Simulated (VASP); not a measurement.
A run of VASP 6.6.1 is set up as follows.

File INCAR:

```
PREC     = Accurate       # precision mode
ENCUT    = 520            # plane-wave cutoff, eV
EDIFF    = 1E-6           # SCF threshold, eV
ISMEAR   = 0              # smearing method
SIGMA    = 0.01           # smearing width, eV
LREAL    = F              # projectors in reciprocal space
LASPH    = T              # aspherical terms in the spheres
NELM     = 60             # most SCF steps
ALGO     = Normal         # electronic algorithm
ISIF     = 2              # what is computed and relaxed
LWAVE    = F              # write WAVECAR
LCHARG   = F              # write CHGCAR
GGA      = CA             # functional
ISYM     = 0            
NBANDS   = 16             # bands
```

KPOINTS

```
Automatic mesh
0
Gamma
  12 12 12
  0.5 0.5 0.5
```

The input POSCAR:

```
ZnSe
1.0
   -0.0000261967      2.7837063474      2.7837063474
    2.7837063474     -0.0000261967      2.7837063474
    2.7837063474      2.7837063474     -0.0000261967
Zn Se
1 1
Direct
    0.0000011731      0.0000011731      0.0000011731
    0.7499988269      0.7499988269      0.7499988269
```

Potentials or basis: VASP PAW LDA potentials, release 64 (Zn, Se).

Launch:

```console
$ cat potpaw_LDA.64/Zn/POTCAR potpaw_LDA.64/Se/POTCAR > POTCAR
$ mpirun -np 1 vasp_std > vasp.out
```

Estimate the band gap on the k mesh.

1.54 eV.

Estimate the pressure.

0.4 GPa.

Caveat: a shifted mesh leaves out Γ, where band edges can lie.

**The experiment to reproduce.**

“Alloy Disordering Effects on the Thermal Conductivity and Energy Gap Temperature Dependence of Cd1−xZnxSe Ternary Crystals Grown by the Bridgman Method”, 2023, pmc:10253836 reports, for a bulk crystal of ZnSe at 300 K: band gap 2.695 ± 0.003 eV (an exciton energy, a little under the gap).

Measured gap of ZnSe: 2.695 eV (an exciton energy, a little under the gap; 300 K; “Alloy Disordering Effects on the Thermal Conductivity and Energy Gap Temperature Dependence of Cd1−xZnxSe Ternary Crystals Grown by the Bridgman Method”, 2023, pmc:10253836). This calculation gives 1.54 eV (-1.16 eV). Spin-orbit coupling on Se is left out. The value is that of LDA on a finite k mesh, which can miss the band edges, without temperature or zero-point motion. Semilocal functionals fall short of measured gaps as a rule.

The LDA single point behind this (2 atoms in its input) took 16 min (wall time) on one MPI rank of Intel Xeon 6975P-C (Granite Rapids). The host was shared with other jobs, which can slow a run.
